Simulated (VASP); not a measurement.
# Te (P3_121) in VASP: a series of runs

The runs below take Te through single point, with PBEsol, r2SCAN.

All numbers are computed with VASP 6.6.1; they aren't measurements. Logs are shortened: lines on timing, memory, paths and dates and some standing lists are left out, and cuts for length are marked.

## 1. The cell of the first run

It takes space group P3_121 (No. 152, trigonal). Conventional cell: a = 4.457 Å, b = 4.457 Å, c = 5.929 Å, α = 90.00°, β = 90.00°, γ = 120.00°. Te (site symmetry 2) has 6 Te at 2.84 to 3.49 Å within 3.7 Å.

## 2. Single point, PBEsol

File INCAR:

```
SYSTEM = Te
ALGO     = Normal         ! electronic algorithm
EDIFF    = 1E-7           ! SCF threshold, eV
ENCUT    = 520            ! plane-wave cutoff, eV
GGA      = PS             ! functional
ISIF     = 2              ! what is computed and relaxed
ISMEAR   = 0              ! smearing method
LASPH    = .True.         ! aspherical terms in the spheres
LCHARG   = .False.        ! write CHGCAR
LREAL    = .False.        ! projectors in reciprocal space
LUSENCCL = .False.      
LWAVE    = .False.        ! write WAVECAR
NBANDS   = 16             ! bands
NELM     = 60             ! most SCF steps
PREC     = Accurate       ! precision mode
SIGMA    = 0.01           ! smearing width, eV
```

File KPOINTS:

```
k-points
0
Gamma
  6 6 4
  0 0 0
```

File POSCAR:

```
Te
1.0
    4.4572000000      0.0000000000      0.0000000000
   -2.2286000000      3.8600484297      0.0000000000
    0.0000000000      0.0000000000      5.9290000000
Te
3
Direct
    0.2633000000      0.0000000000      0.3333333333
    0.0000000000      0.2633000000      0.6666666667
    0.7367000000      0.7367000000      0.0000000000
```

Potentials or basis: VASP PAW PBE potentials, release 64 (Te).

The run is started by

```console
$ cat potpaw_PBE.64/Te/POTCAR > POTCAR
$ mpirun -np 1 vasp_std > vasp.out
```

OUTCAR:

```text
SYSTEM = Te
   EDIFF = 1E-7
   ENCUT = 520
   GGA = PS
   ISIF = 2
   ISMEAR = 0
   LASPH = .True.
   LREAL = .False.
   NELM = 60
   PREC = Accurate

 ion  position               nearest neighbor table
   1  0.263  0.000  0.333-   3 2.84   2 2.84   3 3.49   3 3.49   2 3.49   2 3.49
   2  0.000  0.263  0.667-   3 2.84   1 2.84   3 3.49   3 3.49   1 3.49   1 3.49
   3  0.737  0.737  0.000-   2 2.84   1 2.84   1 3.49   2 3.49   2 3.49   1 3.49

  LATTYP: Found a hexagonal cell.
 ALAT       =     4.4572000000
 C/A-ratio  =     1.3302073050

  Lattice vectors:

 A1 = (   4.4572000000,   0.0000000000,   0.0000000000)
 A2 = (  -2.2286000000,   3.8600484297,   0.0000000000)
 A3 = (   0.0000000000,   0.0000000000,   5.9290000000)

Analysis of symmetry for initial positions (statically):
=====================================================================
 Subroutine PRICEL returns:
 Original cell was already a primitive cell.

 Routine SETGRP: Setting up the symmetry group for a
 hexagonal supercell.

 Subroutine GETGRP returns: Found  6 space group operations
 (whereof  2 operations were pure point group operations)
 out of a pool of 24 trial point group operations.

The static configuration has the point symmetry C_2 .
 The point group associated with its full space group is D_3 .

Analysis of symmetry for dynamics (positions and initial velocities):
=====================================================================
 Subroutine PRICEL returns:
 Original cell was already a primitive cell.

 Routine SETGRP: Setting up the symmetry group for a
 hexagonal supercell.

 Subroutine GETGRP returns: Found  6 space group operations
 (whereof  2 operations were pure point group operations)
 out of a pool of 24 trial point group operations.

The dynamic configuration has the point symmetry C_2 .
 The point group associated with its full space group is D_3 .

 Subroutine INISYM returns: Found  6 space group operations
 (whereof  2 operations are pure point group operations),
 and found     1 'primitive' translations

----------------------------------------------------------------------------------------

                                     Primitive cell

  volume of cell :     102.0085

  direct lattice vectors                    reciprocal lattice vectors
     4.457200000  0.000000000  0.000000000     0.224356098  0.129532054 -0.000000000
    -2.228600000  3.860048430  0.000000000     0.000000000  0.259064107  0.000000000
     0.000000000  0.000000000  5.929000000     0.000000000 -0.000000000  0.168662506

  length of vectors
     4.457200000  4.457200000  5.929000000     0.259064107  0.259064107  0.168662506

  position of ions in fractional coordinates (direct lattice)
     0.263300000  0.000000000  0.333333333
     0.000000000  0.263300000  0.666666667
     0.736700000  0.736700000  0.000000000

  ion indices of the primitive-cell ions
   primitive index   ion index
                 1           1
                 2           2
                 3           3

----------------------------------------------------------------------------------------

 KPOINTS: k-points

Automatic generation of k-mesh.
 Grid dimensions read from file:
 generate k-points for:    6    6    4

 Generating k-lattice:

  Cartesian coordinates                     Fractional coordinates (reciprocal lattice)
     0.037392683  0.021588676 -0.000000000     0.166666667 -0.000000000  0.000000000
     0.000000000  0.043177351  0.000000000     0.000000000  0.166666667  0.000000000
     0.000000000 -0.000000000  0.042165627     0.000000000  0.000000000  0.250000000

  Length of vectors
     0.043177351  0.043177351  0.042165627

  Shift w.r.t. Gamma in fractional coordinates (k-lattice)
     0.000000000  0.000000000  0.000000000

 Subroutine IBZKPT returns following result:
 ===========================================

 Found     24 irreducible k-points:

 Following reciprocal coordinates:
            Coordinates               Weight
  0.000000  0.000000  0.000000      1.000000
  0.166667  0.000000  0.000000      6.000000
  0.333333  0.000000  0.000000      6.000000
  0.500000  0.000000  0.000000      3.000000
  0.166667  0.166667  0.000000      6.000000
  0.333333  0.166667  0.000000     12.000000
[... 16 lines left out ...]
  0.333333  0.166667  0.500000     12.000000
  0.333333  0.333333  0.500000      2.000000
   k-points           NKPTS =     24   k-points in BZ     NKDIM =     24   number of bands    NBANDS=     16
   number of dos      NEDOS =    301   number of ions     NIONS =      3
   total plane-waves  NPLWV =  62208
   dimension x,y,z NGX =    36 NGY =   36 NGZ =   48
   dimension x,y,z NGXF=    72 NGYF=   72 NGZF=   96
   ions per type =               3
   NGX,Y,Z   is equivalent  to a cutoff of  13.43, 13.43, 13.46 a.u.
   NGXF,Y,Z  is equivalent  to a cutoff of  26.85, 26.85, 26.92 a.u.
 SYSTEM =  Te
   PREC   = accura    normal or accurate (medium, high low for compatibility)
   ISTART =      0    job   : 0-new  1-cont  2-samecut
   ICHARG =      2    charge: 1-file 2-atom 10-const
   ISPIN  =      1    spin polarized calculation?
   LNONCOLLINEAR =      F non collinear calculations
   LSORBIT =      F    spin-orbit coupling
   LASPH  =      T    aspherical Exc in radial PAW
   ENCUT  =  520.0 eV  38.22 Ry    6.18 a.u.   8.29  8.29 11.02*2*pi/ulx,y,z
   NELM   =     60;   NELMIN=  2; NELMDL= -5     # of ELM steps
   EDIFF  = 0.1E-06   stopping-criterion for ELM
   LREAL  =      F    real-space projection
   EDIFFG = 0.1E-05   stopping-criterion for IOM
   NSW    =      0    number of steps for IOM
   IBRION =     -1    ionic relax: 0-MD 1-quasi-New 2-CG
   NFREE  =      0    steps in history (QN), initial steepest desc. (CG)
   ISIF   =      2    stress and relaxation
   ISYM   =      2    0-nonsym 1-usesym 2-fastsym
   POTIM  = 0.5000    time-step for ionic-motion
   TEBEG  =    0.0;   TEEND  =   0.0 temperature during run
   PSTRESS=    0.0 pullay stress
   NELECT =      18.0000    total number of electrons
   NUPDOWN=      -1.0000    fix difference up-down
   EMIN   =  10.00;   EMAX   =-10.00  energy-range for DOS
   EFERMI =   0.00;   METHOD = LEGACY
   ISMEAR =     0;   SIGMA  =   0.01  broadening in eV -4-tet -1-fermi 0-gaus
   EFERMI_NEDOS =   21; number of points for ismear=-14 and -15
   IALGO  =     38    algorithm
   IMIX   =      4    mixing-type and parameters
     AMIX     =   0.40;   BMIX     =  1.00
     AMIX_MAG =   1.60;   BMIX_MAG =  1.00
  volume/ion in A,a.u.               =      34.00       229.46
  Fermi-wavevector in a.u.,A,eV,Ry     =   0.918234  1.735211 11.471812  0.843154
  Thomas-Fermi vector in A             =   2.043293
   LORBIT       =      0    0 simple, 1 ext, 2 COOP (PROOUT), +10 PAW based schemes
   GGA     = PS    functional components
   LHFCALC =     F    Hartree Fock is set to
   AEXX    =    0.0000 exact exchange contribution
   IVDW    =     0    specifies the selected vdW correction
   LEPSILON=     F    determine dielectric tensor
   LRPA    =     F    only Hartree local field effects (RPA)
 non-spin polarized calculation
 Gauss-broadening in eV      SIGMA  =   0.01
  energy-cutoff  :      520.00
  volume of cell :      102.01
 maximum number of plane-waves:      2772
 NGX is ok and might be reduce to    36
   NGX = 17   NGY = 17   NGZ = 23

 number of electron      17.9999997 magnetization

 Free energy of the ion-electron system (eV)
  ---------------------------------------------------
  ext. energy  EPLUGINS =         0.00000000
  ---------------------------------------------------
  free energy    TOTEN  =       -10.52558241 eV

  energy without entropy =      -10.52558241  energy(sigma->0) =      -10.52558241

 E-fermi :   5.8392     XC(G=0):  -9.2093

 val. band max:        5.7812819683   @ k =   0.3333   0.3333   0.5000
 cond. band min:       5.8998104718   @ k =   0.3333   0.3333   0.5000
 fundamental gap:      0.1185285034
 Fermi energy:         5.8392328944

 k-point     1 :       0.0000    0.0000    0.0000
  band No.  band energies     occupation
      1      -7.8936      2.00000
      2      -4.5559      2.00000
      3      -4.5559      2.00000
      4       2.6936      2.00000
      5       2.9829      2.00000
      6       2.9829      2.00000
[... 8 lines left out ...]
     15      11.5481      0.00000
     16      12.0730      0.00000

 k-point     2 :       0.1667    0.0000    0.0000
  band No.  band energies     occupation
      1      -7.7133      2.00000
      2      -4.6189      2.00000
      3      -4.5024      2.00000
      4       1.6445      2.00000
      5       2.2860      2.00000
      6       2.6761      2.00000
[... 8 lines left out ...]
     15      11.8618      0.00000
     16      12.2707      0.00000

 k-point     3 :       0.3333    0.0000    0.0000
  band No.  band energies     occupation
      1      -7.2467      2.00000
      2      -4.9262      2.00000
      3      -4.3824      2.00000
      4       0.9045      2.00000
      5       1.5651      2.00000
      6       2.2087      2.00000
[... 8 lines left out ...]
     15      12.7883      0.00000
     16      13.5444      0.00000

 k-point     4 :       0.5000    0.0000    0.0000
  band No.  band energies     occupation
      1      -6.8974      2.00000
      2      -5.2408      2.00000
      3      -4.3156      2.00000
      4       0.8712      2.00000
      5       1.3377      2.00000
      6       2.2403      2.00000
[... 8 lines left out ...]
     15      14.3797      0.00000
     16      14.6361      0.00000

 k-point     5 :       0.1667    0.1667    0.0000
  band No.  band energies     occupation
      1      -7.3855      2.00000
      2      -4.7491      2.00000
      3      -4.4867      2.00000
      4       1.1333      2.00000
      5       1.3917      2.00000
      6       2.7512      2.00000
[... 8 lines left out ...]
     15      12.4642      0.00000
     16      13.2597      0.00000

 k-point     6 :       0.3333    0.1667    0.0000
  band No.  band energies     occupation
      1      -6.9230      2.00000
      2      -5.0557      2.00000
      3      -4.5038      2.00000
      4       0.9798      2.00000
      5       1.2364      2.00000
      6       2.3434      2.00000
[... 8 lines left out ...]
     15      13.5049      0.00000
     16      13.9042      0.00000
[... 267 lines left out ...]
 k-point    21 :       0.5000    0.0000    0.5000
  band No.  band energies     occupation
      1      -6.3891      2.00000
      2      -6.0402      2.00000
      3      -4.1193      2.00000
      4       0.0834      2.00000
      5       2.0493      2.00000
      6       2.1100      2.00000
[... 8 lines left out ...]
     15      13.7914      0.00000
     16      13.8806      0.00000

 k-point    22 :       0.1667    0.1667    0.5000
  band No.  band energies     occupation
      1      -6.6262      2.00000
      2      -6.5298      2.00000
      3      -3.3696      2.00000
      4       1.1134      2.00000
      5       1.9165      2.00000
      6       2.0629      2.00000
[... 8 lines left out ...]
     15      12.2300      0.00000
     16      12.5092      0.00000

 k-point    23 :       0.3333    0.1667    0.5000
  band No.  band energies     occupation
      1      -6.3399      2.00000
      2      -6.1266      2.00000
      3      -4.0310      2.00000
      4       0.3715      2.00000
      5       1.3312      2.00000
      6       1.4971      2.00000
[... 8 lines left out ...]
     15      12.4848      0.00000
     16      13.1907      0.00000

 k-point    24 :       0.3333    0.3333    0.5000
  band No.  band energies     occupation
      1      -6.1040      2.00000
      2      -6.1040      2.00000
      3      -4.2150      2.00000
      4       0.5629      2.00000
      5       0.7786      2.00000
      6       0.7786      2.00000
[... 8 lines left out ...]
     15      12.1924      0.00000
     16      12.7215      0.00000

------------------------ aborting loop because EDIFF is reached ----------------------------------------

  FORCE on cell =-STRESS in cart. coord.  units (eV):
  Direction    XX          YY          ZZ          XY          YZ          ZX
  --------------------------------------------------------------------------------------
  -------------------------------------------------------------------------------------
  Total       -0.2645905     -0.2645905     -0.0318626      0.0000000     -0.0000000      0.0000000
  in kB       -4.1557411     -4.1557411     -0.5004433      0.0000000     -0.0000000      0.0000000
  external PRESSURE =      -2.9373085 kB  Pullay stress =       0.0000000 kB

 VOLUME and BASIS-vectors are now :
 -----------------------------------------------------------------------------
  energy-cutoff  :      520.00
  volume of cell :      102.01
      direct lattice vectors                 reciprocal lattice vectors
     4.457200000  0.000000000  0.000000000     0.224356098  0.129532054 -0.000000000
    -2.228600000  3.860048430  0.000000000     0.000000000  0.259064107  0.000000000
     0.000000000  0.000000000  5.929000000     0.000000000 -0.000000000  0.168662506

 POSITION                                       TOTAL-FORCE (eV/Angst)
 -----------------------------------------------------------------------------------
      1.17358      0.00000      1.97633         0.274955     -0.000000     -0.000000
     -0.58679      1.01635      3.95267        -0.137477      0.238118      0.000000
      1.64181      2.84370      0.00000        -0.137477     -0.238118      0.000000
 -----------------------------------------------------------------------------------
    total drift:                                0.000000     -0.000000      0.000000

  FREE ENERGIE OF THE ION-ELECTRON SYSTEM (eV)
  ---------------------------------------------------
  free  energy   TOTEN  =       -10.5255824141 eV

  energy  without entropy=      -10.5255824141  energy(sigma->0) =      -10.52558241
```

It took 43 s on 1 × NVIDIA H100 80GB with 1 thread of AMD EPYC 7R13 (Zen 3), shared host; peak memory 1.3 GiB.

Results:

| Item | Value |
| --- | --- |
| Free energy | -10.5256 eV |
| Pressure | -0.3 GPa |
| Largest force | 0.275 eV/Å |
| Band gap on the k mesh | 0.12 eV, direct |

Forces in eV/Å, atoms in the order of the input:
```
Te   0.275  0.000  0.000
Te  -0.137  0.238  0.000
Te  -0.137 -0.238  0.000
```

Stress tensor (GPa, compression positive):
```
-0.42  0.00  0.00
 0.00 -0.42  0.00
 0.00  0.00 -0.05
```

Caveat: the PAW data sets were made with another functional, which shifts forces and pressure a little; spin-orbit coupling is left out, which moves the levels of the heavy elements.

## 3. Single point, r2SCAN

POSCAR is that of step 2.

File INCAR.step1:

```
SYSTEM = Te
PREC     = Accurate       ! precision mode
ENCUT    = 520            ! plane-wave cutoff, eV
ISMEAR   = 0              ! smearing method
SIGMA    = 0.01           ! smearing width, eV
LREAL    = .False.        ! projectors in reciprocal space
LASPH    = .True.         ! aspherical terms in the spheres
NELM     = 60             ! most SCF steps
NBANDS   = 16             ! bands
GGA      = PE             ! functional
ALGO     = Normal         ! electronic algorithm
EDIFF    = 1E-4           ! SCF threshold, eV
LWAVE    = .True.         ! write WAVECAR
LCHARG   = .False.        ! write CHGCAR
LUSENCCL = .False.
```

File INCAR.step2:

```
SYSTEM = Te
PREC     = Accurate       ! precision mode
ENCUT    = 520            ! plane-wave cutoff, eV
EDIFF    = 1E-7           ! SCF threshold, eV
ISMEAR   = 0              ! smearing method
SIGMA    = 0.01           ! smearing width, eV
LREAL    = .False.        ! projectors in reciprocal space
LASPH    = .True.         ! aspherical terms in the spheres
NELM     = 60             ! most SCF steps
ALGO     = Normal         ! electronic algorithm
ISIF     = 2              ! what is computed and relaxed
LWAVE    = .False.        ! write WAVECAR
LCHARG   = .True.         ! write CHGCAR
METAGGA  = R2SCAN         ! meta-GGA
LMIXTAU  = .True.       
LELF     = .True.         ! ELF
LVHAR    = .True.       
NBANDS   = 16             ! bands
ISTART   = 1            
LUSENCCL = .False.
```

File KPOINTS:

```
Automatic mesh
0
Gamma
  6 6 4
  0 0 0
```

Potentials or basis: VASP PAW PBE potentials, release 64 (Te).

The run is started by

```console
$ cat potpaw_PBE.64/Te/POTCAR > POTCAR
$ cp INCAR.step1 INCAR
$ mpirun -np 1 vasp_std > vasp.out
$ cp INCAR.step2 INCAR
$ mpirun -np 1 vasp_std > vasp.out
```

It took 78 s on 1 × NVIDIA H100 80GB with 1 thread of AMD EPYC 7R13 (Zen 3), shared host; peak memory 1.3 GiB.

Results (log left out):

* Free energy: -76.2210 eV
* Pressure: 1.5 GPa
* Largest force: 0.087 eV/Å
* Band gap on the k mesh: 0.33 eV, direct

Forces in eV/Å, atoms in the order of the input:
```
Te   0.087  0.000  0.000
Te  -0.043  0.075  0.000
Te  -0.043 -0.075  0.000
```

Stress tensor (GPa, compression positive):
```
1.45 0.00 0.00
0.00 1.45 0.00
0.00 0.00 1.57
```

Levels at points of the mesh, in eV from the valence-band top:
```
           k point  band 6  band 7  band 8  band 9  band 10  band 11  band 12  band 13
(0.00, 0.00, 0.00)   -2.89   -1.73   -1.73   -0.82     1.16     1.16     1.83     5.33
(0.50, 0.00, 0.00)   -3.70   -3.59   -1.17   -0.90     1.11     1.21     3.37     4.02
(0.00, 0.00, 0.50)   -2.81   -1.46   -1.12   -1.12     0.62     0.81     0.81     4.41
(0.50, 0.00, 0.50)   -3.79   -2.47   -2.14   -0.20     0.92     2.09     2.77     4.93
```

Caveat: the PAW data sets were made with another functional, which shifts forces and pressure a little; spin-orbit coupling is left out, which moves the levels of the heavy elements.
